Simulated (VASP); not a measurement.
# A VASP study of Sn (optB86b-vdW): structure first, properties next, part 2 of 4

Aim: relax Sn with optB86b-vdW, compute its properties on that cell and hold them against experiment. The start is a cell from a database of measured crystal structures.

VASP 6.6.1; optB86b-vdW; plane waves and PAW (Sn_d).

Still holding for the runs below: The k-mesh is coarse for a metal.

So far. Step 2 (Full relaxation (optB86b-vdW)): It ends with forces that vanish by symmetry and a pressure of 0.01 GPa. The volume lies +5.9 % from that of the database's start. Step 3 (Second relaxation): It ends with forces that vanish by symmetry and a pressure of -0.01 GPa. The relaxed cell has a = 6.596 Å (conventional setting).

The database entry behind the starting cell differs from later determinations by our own check (about 0.3 % short, nanocrystals), so it need not match the best structure at ambient conditions.

## 4. Single point with fields (optB86b-vdW)

The relaxed cell gets a fresh self-consistent run, on a basis set for its own volume, to fix the density and to check the remaining stress.

File INCAR:

```
SYSTEM = Sn
PREC = Accurate
ENCUT = 400
EDIFF = 1E-06
NELM = 100
ISMEAR = 1
SIGMA = 0.2
LREAL = .FALSE.
ALGO = Normal
GGA = MK
AGGAC = 0
LUSE_VDW = .TRUE.
PARAM1 = 0.1234
PARAM2 = 1
LASPH = .TRUE.
NBANDS = 20
LORBIT = 11
LWAVE = .FALSE.
LCHARG = .TRUE.
ISIF = 2
LELF = .TRUE.
LVHAR = .TRUE.
```

File POSCAR:

```
Sn
1.0
    0.0000000000      3.2979293446      3.2979293446
    3.2979293446      0.0000000000      3.2979293446
    3.2979293446      3.2979293446      0.0000000000
Sn
2
Direct
    0.0000000000      0.0000000000      0.0000000000
    0.2500000000      0.2500000000      0.2500000000
```

File KPOINTS:

```
Automatic mesh
0
Gamma
5 5 5
0 0 0
```

The projector-augmented-wave data sets are Sn_d (PBE family, release 64).

The run is started by

```
$ mpirun -np 2 vasp_std
```

Log:

```text
[banner, memory and clock lines left out]
running    2 mpi-ranks, on    1 nodes
 distrk:  each k-point on    2 cores,    1 groups
 distr:  one band on    1 cores,    2 groups

 POSCAR found type information on POSCAR Sn
 POSCAR found :  1 types and       2 ions
 [... a notice as in an earlier step ...]

 [... a notice as in an earlier step ...]

 LDA part: xc-table for (Slater+PW92), standard interpolation
 POSCAR, INCAR and KPOINTS ok, starting setup
 FFT: planning ... GRIDC
 FFT: planning ... GRID_SOFT
 FFT: planning ... GRID
 WAVECAR not read
 entering main loop
       N       E                     dE             d eps       ncg     rms          rms(c)
DAV:   1     0.212071488051E+03    0.21207E+03   -0.12833E+04   412   0.167E+03
DAV:   2     0.207486799067E+02   -0.19132E+03   -0.18817E+03   400   0.411E+02
DAV:   3    -0.630953603115E+00   -0.21380E+02   -0.21284E+02   464   0.135E+02
DAV:   4    -0.131516491010E+01   -0.68421E+00   -0.68401E+00   444   0.276E+01
DAV:   5    -0.134132026114E+01   -0.26155E-01   -0.26155E-01   564   0.499E+00    0.290E+00
DAV:   6    -0.129530853198E+01    0.46012E-01   -0.31429E-02   516   0.219E+00    0.168E+00
DAV:   7    -0.127238397571E+01    0.22925E-01   -0.49370E-02   412   0.226E+00    0.166E-01
DAV:   8    -0.127398051408E+01   -0.15965E-02   -0.53907E-03   436   0.818E-01    0.555E-02
DAV:   9    -0.127435082121E+01   -0.37031E-03   -0.42813E-04   460   0.130E-01    0.124E-02
DAV:  10    -0.127435919082E+01   -0.83696E-05   -0.24940E-05   488   0.514E-02    0.505E-03
DAV:  11    -0.127436328713E+01   -0.40963E-05   -0.71278E-06   328   0.134E-02    0.126E-03
DAV:  12    -0.127436331303E+01   -0.25901E-07   -0.19423E-07   304   0.388E-03
   1 F= -.12743633E+01 E0= -.12748820E+01  d E =0.155606E-02
```

Run time: 19 s. Hardware: 2 MPI ranks of Intel Xeon Platinum 8488C (Sapphire Rapids), shared host; peak memory 0.51 GiB.

OUTCAR, selected parts (step 4):

```text
  LATTYP: Found a face centered cubic cell.
 ALAT       =     6.5958586892

 Found     10 irreducible k-points:

   ENCUT  =  400.0 eV  29.40 Ry    5.42 a.u.   7.61  7.61  7.61*2*pi/ulx,y,z

   NELECT =      28.0000    total number of electrons

 E-fermi :   4.8778

 k-point     1 :       0.0000    0.0000    0.0000
  band No.  band energies     occupation
    ...
      8     -16.1836      2.00000
      9     -16.1784      2.00000
     10     -16.1784      2.00000
     11      -5.2690      2.00000
     12       3.9720      2.00000
     13       5.1379     -0.06934
     14       5.1379     -0.06934
     15       5.1379     -0.06933
     16       7.1711     -0.00000
     17       7.1711     -0.00000
    ...

 k-point     2 :       0.2000    0.0000    0.0000
  band No.  band energies     occupation
    ...
     10     -16.1507      2.00000
     11      -4.9076      2.00000
     12       1.6835      2.00000
     13       4.6012      2.06475
     14       4.6012      2.06475
     15       5.3693     -0.00280
     16       7.8523     -0.00000
     17       7.8523     -0.00000
     18       8.6568     -0.00000
     19      11.2709      0.00000
    ...

Total vdW correction in eV:      5.2026268

  Total       -0.0072223     -0.0072223     -0.0072223     -0.0000000      0.0000000     -0.0000000
  in kB       -0.1612991     -0.1612991     -0.1612991     -0.0000000      0.0000000     -0.0000000
  external PRESSURE =      -0.1612991 kB  Pullay stress =       0.0000000 kB

  energy-cutoff  :      400.00
  volume of cell :       71.74
      direct lattice vectors                 reciprocal lattice vectors
     0.000000000  3.297929345  3.297929345    -0.151610283  0.151610283  0.151610283
     3.297929345  0.000000000  3.297929345     0.151610283 -0.151610283  0.151610283
     3.297929345  3.297929345  0.000000000     0.151610283  0.151610283 -0.151610283

 POSITION                                       TOTAL-FORCE (eV/Angst)
 -----------------------------------------------------------------------------------
      0.00000      0.00000      0.00000         0.000000      0.000000      0.000000
      1.64896      1.64896      1.64896        -0.000000     -0.000000     -0.000000
 -----------------------------------------------------------------------------------
    total drift:                                0.000000     -0.000000      0.000000

  FREE ENERGIE OF THE ION-ELECTRON SYSTEM (eV)
  ---------------------------------------------------
  free  energy   TOTEN  =        -1.2743633130 eV

  energy  without entropy=       -1.2759193698  energy(sigma->0) =       -1.27488200

Total vdW correction in eV:      5.2026213

[... 7 parts as in an earlier step ...]

[... 5 further parts left out ...]
```

Numbers from this step:

```yaml
scf_cycles: 12
pressure: -0.01613 GPa
```

Valence electrons inside each PAW sphere by angular momentum. Sphere charges, by row:

```tsv
atom	s (e)	p (e)	d (e)	tot (e)
Sn1	1.165	1.174	9.963	12.3
Sn2	1.165	1.174	9.963	12.3
```

Valence density in the ac plane of a cell with a along [110], b along [-110] and c along [001] of the cube at fractional y = 0.000, with atoms of Sn within 0.2 Å of it. It is the smooth field of the valence electrons, not physical close to the nuclei.

Ten steps, logarithmic in the rise over the least value, from '_' (0 e/Å³) to '@' (11 e/Å³), each cell a mean:
```
________..........________________..........________
______..::------::..____________..::------::..______
____....--++##**==::..________....--++##**==::..____
____..::++%%@@@@**--....______..::++%%@@@@**--....__
....::--++%%@@@@##==::........::--++%%@@@@##==::....
::::::--==##%%%%**--::::::::::::--==##%%%%**--::::::
++==------==++++--------++++==------==++++--------++
%%##==--::::::::::::--**%%%%##==--::::::::::::--**%%
@@%%++--::........::==##@@@@%%++--::........::==##@@
@@%%++::..______..::--##@@@@%%++::..______..::--##@@
##**--....________..::==**##**--....________..::==**
----::..____________..::------::..____________..::--
::....________________....::....________________....
..________________________..________________________
____________________________________________________
____________________________________________________
____________________________________________________
____________________________________________________
```
Columns run along a (9.3 Å), rows up along c (6.6 Å), edges of the conventional cell, whose origin can differ from the input's. Atoms in or near the plane, at fractional coordinates: Sn at (0.00, 0.50), Sn at (0.50, 0.50), Sn at (0.25, 0.75), Sn at (0.75, 0.75).

ELF in the ac plane of a cell with a along [110], b along [-110] and c along [001] of the cube at fractional y = 0.000, with atoms of Sn within 0.2 Å of it. It is the smooth field of the valence electrons, not physical close to the nuclei.

Ten even steps from '_' (0.01) to '@' (0.59), each cell a mean:
```
____..--++******++==::________..--++******++==::____
____::++**********++==..______::++**********++==..__
..::==******==++****++--....::==******==++****++--..
--==******--..::++****++----==******--..::++****++--
**##%%##**::--..==##%%%%****##%%##**::--..==##%%%%**
**##@@@@##==::--**%%@@%%****##@@@@##==::--**%%@@%%**
**##%%@@%%##****##@@@@##****##%%@@%%##****##@@@@##**
::==##@@@@##****%%@@%%**--::==##@@@@##****%%@@%%**--
--::**##%%##****%%%%##==..--::**##%%##****%%%%##==..
..--******==----++****==::..--******==----++****==::
==******==::....--++****++==******==::....--++****++
******++::______..==++**********++::______..==++****
****++--..________::==++******++--..________::==++**
====::..____________::--======::..____________::--==
....__________________........__________________....
____________________________________________________
__________........__________________........________
______..::--====--..____________..::--====--..______
```
Columns run along a (9.3 Å), rows up along c (6.6 Å), edges of the conventional cell, whose origin can differ from the input's. Atoms in or near the plane, at fractional coordinates: Sn at (0.00, 0.50), Sn at (0.50, 0.50), Sn at (0.25, 0.75), Sn at (0.75, 0.75).

Electrostatic potential energy in the ac plane of a cell with a along [110], b along [-110] and c along [001] of the cube at fractional y = 0.000, with atoms of Sn within 0.2 Å of it. With pseudopotentials it is smooth inside the atoms' cores, unlike the true potential.

Values in eV, 10 rows by 16 columns, each cell a mean:
```
  4   3   1  -3  -4   0   3   4   4   3   1  -3  -4   0   3   4
  3   2 -11 -54 -63 -21   0   3   3   2 -11 -54 -63 -21   0   3
  1   0 -23 -85 -93 -41  -1   1   1   0 -23 -85 -93 -41  -1   1
-26  -7  -7 -37 -44 -13  -4 -21 -26  -7  -7 -37 -44 -13  -4 -21
-88 -37  -1   0   0  -1 -20 -80 -88 -37  -1   0   0  -1 -20 -80
-79 -30   0   3   3   1 -16 -69 -79 -30   0   3   3   1 -16 -69
-13  -2   2   4   4   3   0 -10 -13  -2   2   4   4   3   0 -10
  2   3   4   4   4   4   3   2   2   3   4   4   4   4   3   2
  4   4   4   4   4   4   4   4   4   4   4   4   4   4   4   4
  4   4   3   3   3   3   4   4   4   4   3   3   3   3   4   4
```
Columns run along a (9.3 Å; values clipped at the 3rd and 97th percentile), rows up along c (6.6 Å), edges of the conventional cell, whose origin can differ from the input's. Atoms in or near the plane, at fractional coordinates: Sn at (0.00, 0.50), Sn at (0.50, 0.50), Sn at (0.25, 0.75), Sn at (0.75, 0.75).

In this run the pressure is -0.02 GPa, small enough to go on.

## 5. Band structure (optB86b-vdW)

The mesh alone shows little of the dispersion and can miss band extrema, so KPOINTS_OPT adds a path through the symmetry points after the self-consistent cycle.

Changes to INCAR since step 4:

```diff
@@ -15,8 +15,6 @@
 LASPH = .TRUE.
-NBANDS = 20
+NBANDS = 26
 LORBIT = 11
 LWAVE = .FALSE.
-LCHARG = .TRUE.
-ISIF = 2
-LELF = .TRUE.
-LVHAR = .TRUE.
+LCHARG = .FALSE.
+KPAR = 2
```

POSCAR is that of step 4.

KPOINTS is that of step 4.

File KPOINTS_OPT:

```
Line mode
16
Line-mode
Reciprocal
  0.00000000   0.00000000   0.00000000 GAMMA
  0.50000000   0.00000000   0.50000000 X

  0.50000000   0.00000000   0.50000000 X
  0.50000000   0.25000000   0.75000000 W

  0.50000000   0.25000000   0.75000000 W
  0.37500000   0.37500000   0.75000000 K

  0.37500000   0.37500000   0.75000000 K
  0.00000000   0.00000000   0.00000000 GAMMA

  0.00000000   0.00000000   0.00000000 GAMMA
  0.50000000   0.50000000   0.50000000 L

  0.50000000   0.50000000   0.50000000 L
  0.62500000   0.25000000   0.62500000 U

  0.62500000   0.25000000   0.62500000 U
  0.50000000   0.25000000   0.75000000 W

  0.50000000   0.25000000   0.75000000 W
  0.50000000   0.50000000   0.50000000 L

  0.50000000   0.50000000   0.50000000 L
  0.37500000   0.37500000   0.75000000 K

  0.62500000   0.25000000   0.62500000 U
  0.50000000   0.00000000   0.50000000 X
```

The run is started by

```
$ mpirun -np 2 vasp_std
```

Log:

```text
[... set-up lines as in an earlier step ...]
 entering main loop
       N       E                     dE             d eps       ncg     rms          rms(c)
DAV:   1     0.228456941733E+03    0.22846E+03   -0.12062E+04   552   0.130E+03
DAV:   2     0.273609525272E+02   -0.20110E+03   -0.19348E+03   520   0.363E+02
DAV:   3    -0.382284864567E+00   -0.27743E+02   -0.27549E+02   588   0.118E+02
DAV:   4    -0.130968699504E+01   -0.92740E+00   -0.92683E+00   598   0.241E+01
DAV:   5    -0.134133437846E+01   -0.31647E-01   -0.31645E-01   732   0.417E+00    0.290E+00
DAV:   6    -0.129531378214E+01    0.46021E-01   -0.26226E-02   688   0.167E+00    0.168E+00
DAV:   7    -0.127234457406E+01    0.22969E-01   -0.40759E-02   544   0.175E+00    0.169E-01
DAV:   8    -0.127399445210E+01   -0.16499E-02   -0.58672E-03   554   0.662E-01    0.533E-02
DAV:   9    -0.127434789058E+01   -0.35344E-03   -0.44929E-04   570   0.140E-01    0.122E-02
DAV:  10    -0.127435915069E+01   -0.11260E-04   -0.24159E-05   648   0.300E-02    0.584E-03
DAV:  11    -0.127436340905E+01   -0.42584E-05   -0.52127E-06   464   0.123E-02    0.613E-04
DAV:  12    -0.127436332331E+01    0.85739E-07   -0.20524E-07   428   0.475E-03
   1 F= -.12743633E+01 E0= -.12748821E+01  d E =0.155623E-02
 Start KPOINTS_OPT (optional k-point list driver)
k-point batch [1-10\160]
       N       E                     dE             ncg
DAV:   1    -0.802297077160E+03   -0.31431E+04      558
DAV:   2    -0.286241151307E+04   -0.20601E+04      552
DAV:   3    -0.313994342722E+04   -0.27753E+03      568
DAV:   4    -0.314986605230E+04   -0.99226E+01      554
DAV:   5    -0.315021108886E+04   -0.34504E+00      746
DAV:   6    -0.315021420270E+04   -0.31138E-02      584
DAV:   7    -0.315021431089E+04   -0.10820E-03      754
DAV:   8    -0.315021431198E+04   -0.10842E-05      424
DAV:   9    -0.315021431210E+04   -0.11809E-06      316
[...]
k-point batch [151-160\160]
       N       E                     dE             ncg
DAV:   1    -0.913677302887E+03   -0.88624E+04      538
DAV:   2    -0.297404000138E+04   -0.20604E+04      520
DAV:   3    -0.324422622114E+04   -0.27019E+03      656
DAV:   4    -0.325302589791E+04   -0.87997E+01      592
DAV:   5    -0.325334606742E+04   -0.32017E+00      754
DAV:   6    -0.325335014266E+04   -0.40752E-02      646
DAV:   7    -0.325335026282E+04   -0.12015E-03      752
DAV:   8    -0.325335026411E+04   -0.12923E-05      524
DAV:   9    -0.325335026423E+04   -0.12213E-06      376
```

It took 79 s on 2 MPI ranks; peak memory 0.69 GiB.

From OUTCAR (step 5):

```text
   k-points           NKPTS =     10   k-points in BZ     NKDIM =     10   number of bands    NBANDS=     26

   NELECT =      28.0000    total number of electrons

 E-fermi :   4.8778

 k-point     1 :       0.0000    0.0000    0.0000
  band No.  band energies     occupation
    ...
      8     -16.1835      2.00000
      9     -16.1784      2.00000
     10     -16.1784      2.00000
     11      -5.2690      2.00000
     12       3.9720      2.00000
     13       5.1379     -0.06933
     14       5.1379     -0.06933
     15       5.1379     -0.06933
     16       7.1711     -0.00000
     17       7.1711     -0.00000
    ...

Total vdW correction in eV:      5.2026233

  Total       -0.0081691     -0.0081691     -0.0081691     -0.0000000      0.0000000     -0.0000000
  in kB       -0.1824448     -0.1824448     -0.1824448     -0.0000000      0.0000000     -0.0000000
  external PRESSURE =      -0.1824448 kB  Pullay stress =       0.0000000 kB

 POSITION                                       TOTAL-FORCE (eV/Angst)
 -----------------------------------------------------------------------------------
      0.00000      0.00000      0.00000         0.000000      0.000000      0.000000
      1.64896      1.64896      1.64896        -0.000000     -0.000000     -0.000000
 -----------------------------------------------------------------------------------
    total drift:                                0.000000      0.000000      0.000000

  FREE ENERGIE OF THE ION-ELECTRON SYSTEM (eV)
  ---------------------------------------------------
  free  energy   TOTEN  =        -1.2743633233 eV

  energy  without entropy=       -1.2759195498  energy(sigma->0) =       -1.27488207

Total vdW correction in eV:      5.2026300

[... 9 parts as in an earlier step ...]

[... 7 further parts left out ...]
```

Spin-orbit coupling is off here; with elements this heavy it splits and shifts levels by tenths of an eV or more.

Numbers from this step:

- bands: 26
- pressure: -0.01824 GPa

The electronic bands at the labelled points (eV, zero at the Fermi level; # counts the bands kept):

```tsv
point	#1	#2	#3	#4	#5	#6	#7	#8
Γ	-10.15	-0.91	0.26	0.26	0.26	2.29	2.29	2.29
0.47 of the way	-9.48	-3.81	-1.22	-1.22	1.24	2.20	4.58	4.58
X	-7.22	-7.22	-2.14	-2.14	1.01	1.01	7.53	7.53
0.47 of the way	-7.19	-7.19	-2.41	-2.41	1.76	1.76	6.25	6.25
W	-7.17	-7.17	-2.68	-2.68	3.40	3.40	4.18	4.18
0.53 of the way	-7.51	-6.83	-2.92	-2.16	1.95	3.47	5.08	5.09
K	-7.61	-6.75	-2.99	-1.80	1.26	3.43	5.68	5.96
0.47 of the way	-9.21	-4.57	-2.12	-0.55	1.50	3.40	3.61	4.28
Γ	-10.15	-0.91	0.26	0.26	0.26	2.29	2.29	2.29
0.53 of the way	-9.52	-4.08	-0.50	-0.50	0.33	3.20	3.20	4.68
L	-8.62	-5.98	-0.88	-0.88	0.02	3.36	3.36	5.82
0.47 of the way	-8.37	-6.08	-2.37	-1.24	1.37	3.37	4.19	5.79
U	-7.61	-6.75	-2.99	-1.80	1.26	3.43	5.68	5.96
0.53 of the way	-7.48	-6.86	-2.90	-2.24	2.13	3.48	4.94	4.94
W	-7.17	-7.17	-2.68	-2.68	3.40	3.40	4.18	4.18
0.47 of the way	-8.18	-6.20	-2.69	-1.61	2.00	3.12	4.87	5.42
L	-8.62	-5.98	-0.88	-0.88	0.02	3.36	3.36	5.82
0.47 of the way	-8.37	-6.08	-2.37	-1.24	1.37	3.37	4.19	5.79
K	-7.61	-6.75	-2.99	-1.80	1.26	3.43	5.68	5.96
jump to U	-7.61	-6.75	-2.99	-1.80	1.26	3.43	5.68	5.96
0.53 of the way	-7.29	-7.12	-2.48	-2.07	1.07	1.70	6.84	7.05
X	-7.22	-7.22	-2.14	-2.14	1.01	1.01	7.53	7.53
```

There is no gap at this level.

(Continued in part 3 of 4.)

[Lines on the potential files, build, host, timing and source positions are cut from VASP's logs without a mark.]

[Logs are printed without paths, hosts, clocks, repeated set-up lines and the standing remarks that a program may print on its own settings, such as how far it seeks lower states.]

[Hosts, paths, dates, database ids (printed as entryN), source tags and the programs' standing remarks are cut or masked in the printed files.]

[A measured line is paired with the nearest computed mode of its activity, which favours agreement.]

[In band tables of VASP the shares of atoms and orbitals are scaled to a sum of 1 inside the atoms' spheres.]
